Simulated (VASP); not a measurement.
# Al16P16O (a cell with a defect) in VASP: relaxation of the atoms with PBE

Aim: the relaxation of the atoms of Al16P16O (a cell with a defect) with PBE.

All numbers are computed with VASP 6.6.1; they aren't measurements. Logs are shortened: lines on timing, memory, paths and dates and some standing lists are left out, and cuts for length are marked.

## Step 1: The cell of the first run

The cell holds a defect, 33 atoms: a = 9.539 Å, b = 9.539 Å, c = 9.539 Å, α = 109.47°, β = 109.47°, γ = 109.47°.

## Step 2: Relaxation of the atoms, PBE (with an interstitial atom)

Contents of INCAR:

```
PREC = Accurate ; ENCUT = 520
EDIFF = 1E-7 ; ISMEAR = 0
SIGMA = 0.01 ; LREAL = Auto
LASPH = True ; NELM = 120
ALGO = Normal ; ISIF = 2
LWAVE = False ; LCHARG = False
GGA = PE ; IBRION = 2
NSW = 65 ; EDIFFG = -0.025
GGA_COMPAT = False ; NELMIN = 4
```

Contents of KPOINTS:

```
Automatic mesh
0
Gamma
  2 2 2
  0.5 0.5 0.5
```

Contents of POSCAR:

```
Al16P16O
1.0
   -5.5073398843      5.5073398843     -5.5073398843
    5.5073398843     -5.5073398843     -5.5073398843
   -5.5073398843     -5.5073398843      5.5073398843
Al P O
16 16 1
Direct
    0.5000000000      0.2500000000      0.2500000000
    0.2500000000      0.2500000000      0.5000000000
    0.0000000000      0.2500000000      0.7500000000
    0.7500000000      0.0000000000      0.2500000000
    0.7500000000      0.2500000000      0.0000000000
    0.5000000000      0.0000000000      0.5000000000
    0.2500000000      0.0000000000      0.7500000000
    0.0000000000      0.7500000000      0.2500000000
    1.0000000000      1.0000000000      1.0000000000
    0.7500000000      0.7500000000      0.5000000000
    0.5000000000      0.7500000000      0.7500000000
    0.2500000000      0.5000000000      0.2500000000
    0.2500000000      0.7500000000      0.0000000000
    0.0000000000      0.5000000000      0.5000000000
    0.7500000000      0.5000000000      0.7500000000
    0.5000000000      0.5000000000      0.0000000000
    0.5000000000      0.0000000000      0.2500000000
    0.2500000000      0.0000000000      0.5000000000
    0.0000000000      0.0000000000      0.7500000000
    0.7500000000      0.7500000000      0.2500000000
    0.7500000000      0.0000000000      0.0000000000
    0.5000000000      0.7500000000      0.5000000000
    0.2500000000      0.7500000000      0.7500000000
    0.0000000000      0.5000000000      0.2500000000
    0.0000000000      0.7500000000      0.0000000000
    0.7500000000      0.5000000000      0.5000000000
    0.5000000000      0.5000000000      0.7500000000
    0.2500000000      0.2500000000      0.2500000000
    0.2500000000      0.5000000000      0.0000000000
    0.0000000000      0.2500000000      0.5000000000
    0.7500000000      0.2500000000      0.7500000000
    0.5000000000      0.2500000000      0.0000000000
    0.7500000000      0.7500000000      0.7500000000
```

Potentials or basis: VASP PAW PBE potentials, release 64 (Al, P, O).

Started as:

```sh
$ cat potpaw_PBE.64/Al/POTCAR potpaw_PBE.64/P/POTCAR potpaw_PBE.64/O/POTCAR > POTCAR
$ mpirun -np 1 vasp_std > vasp.out
```

OUTCAR:

```text
PREC = Accurate
   ENCUT = 520
   EDIFF = 1E-7
   ISMEAR = 0
   LREAL = Auto
   LASPH = True
   NELM = 120
   ISIF = 2
   GGA = PE
   IBRION = 2
   NSW = 65
   EDIFFG = -0.025
   NELMIN = 4

 ion  position               nearest neighbor table
   1  0.500  0.250  0.250-  17 2.38  26 2.38  28 2.38  32 2.38
   2  0.250  0.250  0.500-  18 2.38  27 2.38  28 2.38  30 2.38
   3  0.000  0.250  0.750-  19 2.38  29 2.38  30 2.38  31 2.38
   4  0.750  0.000  0.250-  17 2.38  20 2.38  21 2.38  30 2.38
   5  0.750  0.250  0.000-  21 2.38  24 2.38  31 2.38  32 2.38
   6  0.500  0.000  0.500-  17 2.38  18 2.38  22 2.38  31 2.38
   7  0.250  0.000  0.750-  18 2.38  19 2.38  23 2.38  32 2.38
   8  0.000  0.750  0.250-  18 2.38  20 2.38  24 2.38  25 2.38
   9  0.000  0.000  0.000-  19 2.38  21 2.38  25 2.38  28 2.38  33 2.38
  10  0.750  0.750  0.500-  19 2.38  20 2.38  22 2.38  26 2.38  33 2.38
  11  0.500  0.750  0.750-  21 2.38  22 2.38  23 2.38  27 2.38  33 2.38
  12  0.250  0.500  0.250-  22 2.38  24 2.38  28 2.38  29 2.38
  13  0.250  0.750  0.000-  17 2.38  23 2.38  25 2.38  29 2.38
  14  0.000  0.500  0.500-  23 2.38  24 2.38  26 2.38  30 2.38
  15  0.750  0.500  0.750-  25 2.38  26 2.38  27 2.38  31 2.38  33 2.38
  16  0.500  0.500  0.000-  20 2.38  27 2.38  29 2.38  32 2.38
  17  0.500  0.000  0.250-   1 2.38   4 2.38   6 2.38  13 2.38
  18  0.250  0.000  0.500-   2 2.38   6 2.38   7 2.38   8 2.38
  19  0.000  0.000  0.750-   3 2.38   7 2.38   9 2.38  10 2.38
  20  0.750  0.750  0.250-   4 2.38   8 2.38  10 2.38  16 2.38
  21  0.750  0.000  0.000-   4 2.38   5 2.38   9 2.38  11 2.38
[... 10 lines left out ...]
  32  0.500  0.250  0.000-   1 2.38   5 2.38   7 2.38  16 2.38
  33  0.750  0.750  0.750-   9 2.38  10 2.38  11 2.38  15 2.38

  LATTYP: Found a body centered cubic cell.
 ALAT       =    11.0146797686

  Lattice vectors:

 A1 = (  -5.5073398843,   5.5073398843,  -5.5073398843)
 A2 = (   5.5073398843,  -5.5073398843,  -5.5073398843)
 A3 = (  -5.5073398843,  -5.5073398843,   5.5073398843)

Analysis of symmetry for initial positions (statically):
=====================================================================
 Subroutine PRICEL returns:
 Original cell was already a primitive cell.

 Routine SETGRP: Setting up the symmetry group for a
 body centered cubic supercell.

 Subroutine GETGRP returns: Found 24 space group operations
 (whereof  6 operations were pure point group operations)
 out of a pool of 48 trial point group operations.

The static configuration has the point symmetry C_3v.
 The point group associated with its full space group is T_d .

Analysis of symmetry for dynamics (positions and initial velocities):
=====================================================================
 Subroutine PRICEL returns:
 Original cell was already a primitive cell.

 Routine SETGRP: Setting up the symmetry group for a
 body centered cubic supercell.

 Subroutine GETGRP returns: Found 24 space group operations
 (whereof  6 operations were pure point group operations)
 out of a pool of 48 trial point group operations.

The dynamic configuration has the point symmetry C_3v.
 The point group associated with its full space group is T_d .

 Subroutine INISYM returns: Found 24 space group operations
 (whereof  6 operations are pure point group operations),
 and found     1 'primitive' translations

----------------------------------------------------------------------------------------

                                     Primitive cell

  volume of cell :     668.1679

  direct lattice vectors                    reciprocal lattice vectors
    -5.507339884  5.507339884 -5.507339884    -0.090787932  0.000000000 -0.090787932
     5.507339884 -5.507339884 -5.507339884     0.000000000 -0.090787932 -0.090787932
    -5.507339884 -5.507339884  5.507339884    -0.090787932 -0.090787932  0.000000000

  length of vectors
     9.538992494  9.538992494  9.538992494     0.128393525  0.128393525  0.128393525

  position of ions in fractional coordinates (direct lattice)
     0.500000000  0.250000000  0.250000000
     0.250000000  0.250000000  0.500000000
     0.000000000  0.250000000  0.750000000
     0.750000000  0.000000000  0.250000000
     0.750000000  0.250000000  0.000000000
     0.500000000  0.000000000  0.500000000
[... 25 lines left out ...]
     0.500000000  0.250000000  0.000000000
     0.750000000  0.750000000  0.750000000

[... 60 lines left out ...]
 Found      2 irreducible k-points:

 Following reciprocal coordinates:
            Coordinates               Weight
  0.250000  0.250000  0.250000      2.000000
 -0.250000  0.250000  0.250000      6.000000
   k-points           NKPTS =      2   k-points in BZ     NKDIM =      2   number of bands    NBANDS=     84
   number of dos      NEDOS =    301   number of ions     NIONS =     33
   total plane-waves  NPLWV = 373248
   dimension x,y,z NGX =    72 NGY =   72 NGZ =   72
   dimension x,y,z NGXF=   144 NGYF=  144 NGZF=  144
   ions per type =              16  16   1
   NGX,Y,Z   is equivalent  to a cutoff of  12.55, 12.55, 12.55 a.u.
   NGXF,Y,Z  is equivalent  to a cutoff of  25.10, 25.10, 25.10 a.u.
 SYSTEM =  unknown system
   PREC   = accura    normal or accurate (medium, high low for compatibility)
   ISTART =      0    job   : 0-new  1-cont  2-samecut
   ICHARG =      2    charge: 1-file 2-atom 10-const
   ISPIN  =      1    spin polarized calculation?
   LNONCOLLINEAR =      F non collinear calculations
   LSORBIT =      F    spin-orbit coupling
   LASPH  =      T    aspherical Exc in radial PAW
   ENCUT  =  520.0 eV  38.22 Ry    6.18 a.u.  17.74 17.74 17.74*2*pi/ulx,y,z
   NELM   =    120;   NELMIN=  4; NELMDL= -5     # of ELM steps
   EDIFF  = 0.1E-06   stopping-criterion for ELM
   LREAL  =      T    real-space projection
   EDIFFG = -.3E-01   stopping-criterion for IOM
   NSW    =     65    number of steps for IOM
   IBRION =      2    ionic relax: 0-MD 1-quasi-New 2-CG
   NFREE  =      1    steps in history (QN), initial steepest desc. (CG)
   ISIF   =      2    stress and relaxation
   ISYM   =      2    0-nonsym 1-usesym 2-fastsym
   POTIM  = 0.5000    time-step for ionic-motion
   TEBEG  =    0.0;   TEEND  =   0.0 temperature during run
   PSTRESS=    0.0 pullay stress
   NELECT =     134.0000    total number of electrons
   NUPDOWN=      -1.0000    fix difference up-down
   EMIN   =  10.00;   EMAX   =-10.00  energy-range for DOS
   EFERMI =   0.00;   METHOD = LEGACY
   ISMEAR =     0;   SIGMA  =   0.01  broadening in eV -4-tet -1-fermi 0-gaus
   EFERMI_NEDOS =   21; number of points for ismear=-14 and -15
   IALGO  =     38    algorithm
   IMIX   =      4    mixing-type and parameters
     AMIX     =   0.40;   BMIX     =  1.00
     AMIX_MAG =   1.60;   BMIX_MAG =  1.00
  volume/ion in A,a.u.               =      20.25       136.64
  Fermi-wavevector in a.u.,A,eV,Ry     =   0.958255  1.810840 12.493593  0.918253
  Thomas-Fermi vector in A             =   2.087346
   LORBIT       =      0    0 simple, 1 ext, 2 COOP (PROOUT), +10 PAW based schemes
   GGA     = PE    functional components
   LHFCALC =     F    Hartree Fock is set to
   AEXX    =    0.0000 exact exchange contribution
   IVDW    =     0    specifies the selected vdW correction
   LEPSILON=     F    determine dielectric tensor
   LRPA    =     F    only Hartree local field effects (RPA)
 conjugate gradient relaxation of ions
 non-spin polarized calculation
 Gauss-broadening in eV      SIGMA  =   0.01
  energy-cutoff  :      520.00
  volume of cell :      668.17
 maximum number of plane-waves:     18000
 NGX is ok and might be reduce to    70
   NGX = 35   NGY = 35   NGZ = 35

--------------------------------------- Ionic step        1  -------------------------------------------

 number of electron     134.0000029 magnetization

 Free energy of the ion-electron system (eV)
  ---------------------------------------------------
  ext. energy  EPLUGINS =         0.00000000
  ---------------------------------------------------
  free energy    TOTEN  =      -169.09695620 eV

  energy without entropy =     -169.08469029  energy(sigma->0) =     -169.09082324

------------------------ aborting loop because EDIFF is reached ----------------------------------------

  FORCE on cell =-STRESS in cart. coord.  units (eV):
  Direction    XX          YY          ZZ          XY          YZ          ZX
  --------------------------------------------------------------------------------------
  -------------------------------------------------------------------------------------
  Total        0.7602434      0.7602434      0.7602434     -0.0000000      0.0000000      0.0000000
  in kB        1.8229619      1.8229619      1.8229619     -0.0000000      0.0000000      0.0000000
  external PRESSURE =       1.8229619 kB  Pullay stress =       0.0000000 kB
[... 182 lines left out ...]
  FREE ENERGIE OF THE ION-ELECTRON SYSTEM (eV)
  ---------------------------------------------------
  free  energy   TOTEN  =      -169.8579256280 eV

  energy  without entropy=     -169.8493628052  energy(sigma->0) =     -169.85364422

[... ionic steps 4 to 12 ...]

--------------------------------------- Ionic step       13  -------------------------------------------

 number of electron     134.0000018 magnetization

------------------------ aborting loop because EDIFF is reached ----------------------------------------
[... 129 lines left out ...]
--------------------------------------- Ionic step       15  -------------------------------------------

 number of electron     134.0000019 magnetization

 Free energy of the ion-electron system (eV)
  ---------------------------------------------------
  ext. energy  EPLUGINS =         0.00000000
  ---------------------------------------------------
  free energy    TOTEN  =      -170.78944265 eV

  energy without entropy =     -170.78414251  energy(sigma->0) =     -170.78679258

 E-fermi :   4.1909     XC(G=0):  -9.1818

 val. band max:        4.1840358169   @ k =  -0.2500   0.2500   0.2500
 cond. band min:       4.2591568976   @ k =   0.2500   0.2500   0.2500
 fundamental gap:      0.0751210807
 Fermi energy:         4.1908764823

 k-point     1 :       0.2500    0.2500    0.2500
  band No.  band energies     occupation
      1     -14.5095      2.00000
      2      -6.3737      2.00000
      3      -6.3737      2.00000
      4      -6.3737      2.00000
      5      -6.0110      2.00000
      6      -5.1987      2.00000
[... 71 lines left out ...]
     78       7.5089      0.00000
     79       7.5089      0.00000

 k-point     2 :      -0.2500    0.2500    0.2500
  band No.  band energies     occupation
      1     -14.5095      2.00000
      2      -6.6941      2.00000
      3      -6.0370      2.00000
      4      -5.8983      2.00000
      5      -5.8983      2.00000
      6      -5.8314      2.00000
[... 71 lines left out ...]
     78       8.1128      0.00000
     79       8.2018      0.00000
 [bands above 79 left out]

------------------------ aborting loop because EDIFF is reached ----------------------------------------

  FORCE on cell =-STRESS in cart. coord.  units (eV):
  Direction    XX          YY          ZZ          XY          YZ          ZX
  --------------------------------------------------------------------------------------
  -------------------------------------------------------------------------------------
  Total        2.9242938      2.9242938      2.9242938      0.0000000      0.0000000      0.0000000
  in kB        7.0120653      7.0120653      7.0120653      0.0000000      0.0000000      0.0000000
  external PRESSURE =       7.0120653 kB  Pullay stress =       0.0000000 kB
[... 48 lines left out ...]
  FREE ENERGIE OF THE ION-ELECTRON SYSTEM (eV)
  ---------------------------------------------------
  free  energy   TOTEN  =      -170.7894426478 eV

  energy  without entropy=     -170.7841425090  energy(sigma->0) =     -170.78679258

 reached required accuracy - stopping structural energy minimisation
```

Run time: 60 min. Hardware: 1 thread of Oxide Virtual Turin-like, shared host; peak memory 0.82 GiB.

Results:

```
Free energy                  : -170.7894 eV
Energy gained by relaxing    : 51.3 meV/atom
Ionic steps                  : 15
Pressure after relaxing      : 0.7 GPa
Largest force after relaxing : 0.022 eV/Å
Band gap on the k mesh       : zero (bands 67 and 68 overlap by 0.08 eV)
```

Forces in eV/Å, atoms in the order of the input:
```
Al  -0.001 -0.003 -0.001
Al  -0.001 -0.001 -0.003
Al  -0.001  0.001  0.003
Al   0.001  0.003 -0.001
Al  -0.001  0.003  0.001
Al  -0.003  0.001  0.001
Al   0.001 -0.001  0.003
Al   0.003  0.001 -0.001
Al  -0.005 -0.005 -0.005
Al   0.005  0.005 -0.005
Al   0.005 -0.005  0.005
Al  -0.003 -0.001 -0.001
Al   0.003 -0.001  0.001
Al   0.001 -0.003  0.001
Al  -0.005  0.005  0.005
Al   0.001  0.001 -0.003
P    0.000  0.000  0.000
P    0.000  0.000  0.000
P    0.000  0.000  0.022
P   -0.002 -0.002  0.002
P    0.000  0.022  0.000
P   -0.022  0.000  0.000
P   -0.002  0.002 -0.002
P    0.000  0.000  0.000
P    0.022  0.000  0.000
P    0.000 -0.022  0.000
P    0.000  0.000 -0.022
P    0.002  0.002  0.002
P    0.000  0.000  0.000
P    0.000  0.000  0.000
P    0.002 -0.002 -0.002
P    0.000  0.000  0.000
O    0.000  0.000  0.000
```

Step by step:
```tsv
step	energy change (eV)	largest force (eV/Å)	pressure (GPa)
1	0.0000	1.1441	0.18
2	-0.3210	0.8899	0.21
3	-0.7610	0.6787	0.50
4	-0.8079	0.7502	0.70
5	-1.0804	0.7242	0.81
6	-1.4974	0.5253	1.45
7	-1.5052	0.4001	1.30
8	-1.5084	0.3768	1.35
9	-1.5813	0.3382	1.19
10	-1.6000	0.3561	1.08
11	-1.6302	0.2854	0.99
12	-1.6815	0.1533	0.73
13	-1.6856	0.1630	0.64
14	-1.6921	0.0345	0.69
15	-1.6925	0.0220	0.70
```

Final structure:
```yaml
crystal:
  lattice:
    - [-5.50734, 5.50734, -5.50734]
    - [5.50734, -5.50734, -5.50734]
    - [-5.50734, -5.50734, 5.50734]
  atoms:
    - { symbol: Al, position: [0.49067, 0.24153, 0.24153] }
    - { symbol: Al, position: [0.24153, 0.24153, 0.49067] }
    - { symbol: Al, position: [0.99913, 0.25847, 0.75000] }
    - { symbol: Al, position: [0.75000, 0.99913, 0.25847] }
    - { symbol: Al, position: [0.75000, 0.25847, 0.99913] }
    - { symbol: Al, position: [0.50087, 0.00933, 0.50087] }
    - { symbol: Al, position: [0.25847, 0.99913, 0.75000] }
    - { symbol: Al, position: [0.99913, 0.75000, 0.25847] }
    - { symbol: Al, position: [0.95445, 0.95445, 0.95445] }
    - { symbol: Al, position: [0.75000, 0.75000, 0.54555] }
    - { symbol: Al, position: [0.54555, 0.75000, 0.75000] }
    - { symbol: Al, position: [0.24153, 0.49067, 0.24153] }
    - { symbol: Al, position: [0.25847, 0.75000, 0.99913] }
    - { symbol: Al, position: [0.00933, 0.50087, 0.50087] }
    - { symbol: Al, position: [0.75000, 0.54555, 0.75000] }
    - { symbol: Al, position: [0.50087, 0.50087, 0.00933] }
    - { symbol: P, position: [0.50000, 0.00000, 0.25000] }
    - { symbol: P, position: [0.25000, 0.00000, 0.50000] }
    - { symbol: P, position: [0.01552, 0.01552, 0.75000] }
    - { symbol: P, position: [0.75000, 0.75000, 0.26168] }
    - { symbol: P, position: [0.75000, 0.01552, 0.01552] }
    - { symbol: P, position: [0.48448, 0.75000, 0.48448] }
    - { symbol: P, position: [0.26168, 0.75000, 0.75000] }
    - { symbol: P, position: [0.00000, 0.50000, 0.25000] }
    - { symbol: P, position: [0.01552, 0.75000, 0.01552] }
    - { symbol: P, position: [0.75000, 0.48448, 0.48448] }
    - { symbol: P, position: [0.48448, 0.48448, 0.75000] }
    - { symbol: P, position: [0.23832, 0.23832, 0.23832] }
    - { symbol: P, position: [0.25000, 0.50000, 0.00000] }
    - { symbol: P, position: [0.00000, 0.25000, 0.50000] }
    - { symbol: P, position: [0.75000, 0.26168, 0.75000] }
    - { symbol: P, position: [0.50000, 0.25000, 0.00000] }
    - { symbol: O, position: [0.75000, 0.75000, 0.75000] }
```

Caveat: the k points lie up to 0.40 Å⁻¹ apart; the cell differs from its parent crystal (with an interstitial atom).

The gap in the log of VASP goes by the Fermi energy; the results here count the filled bands.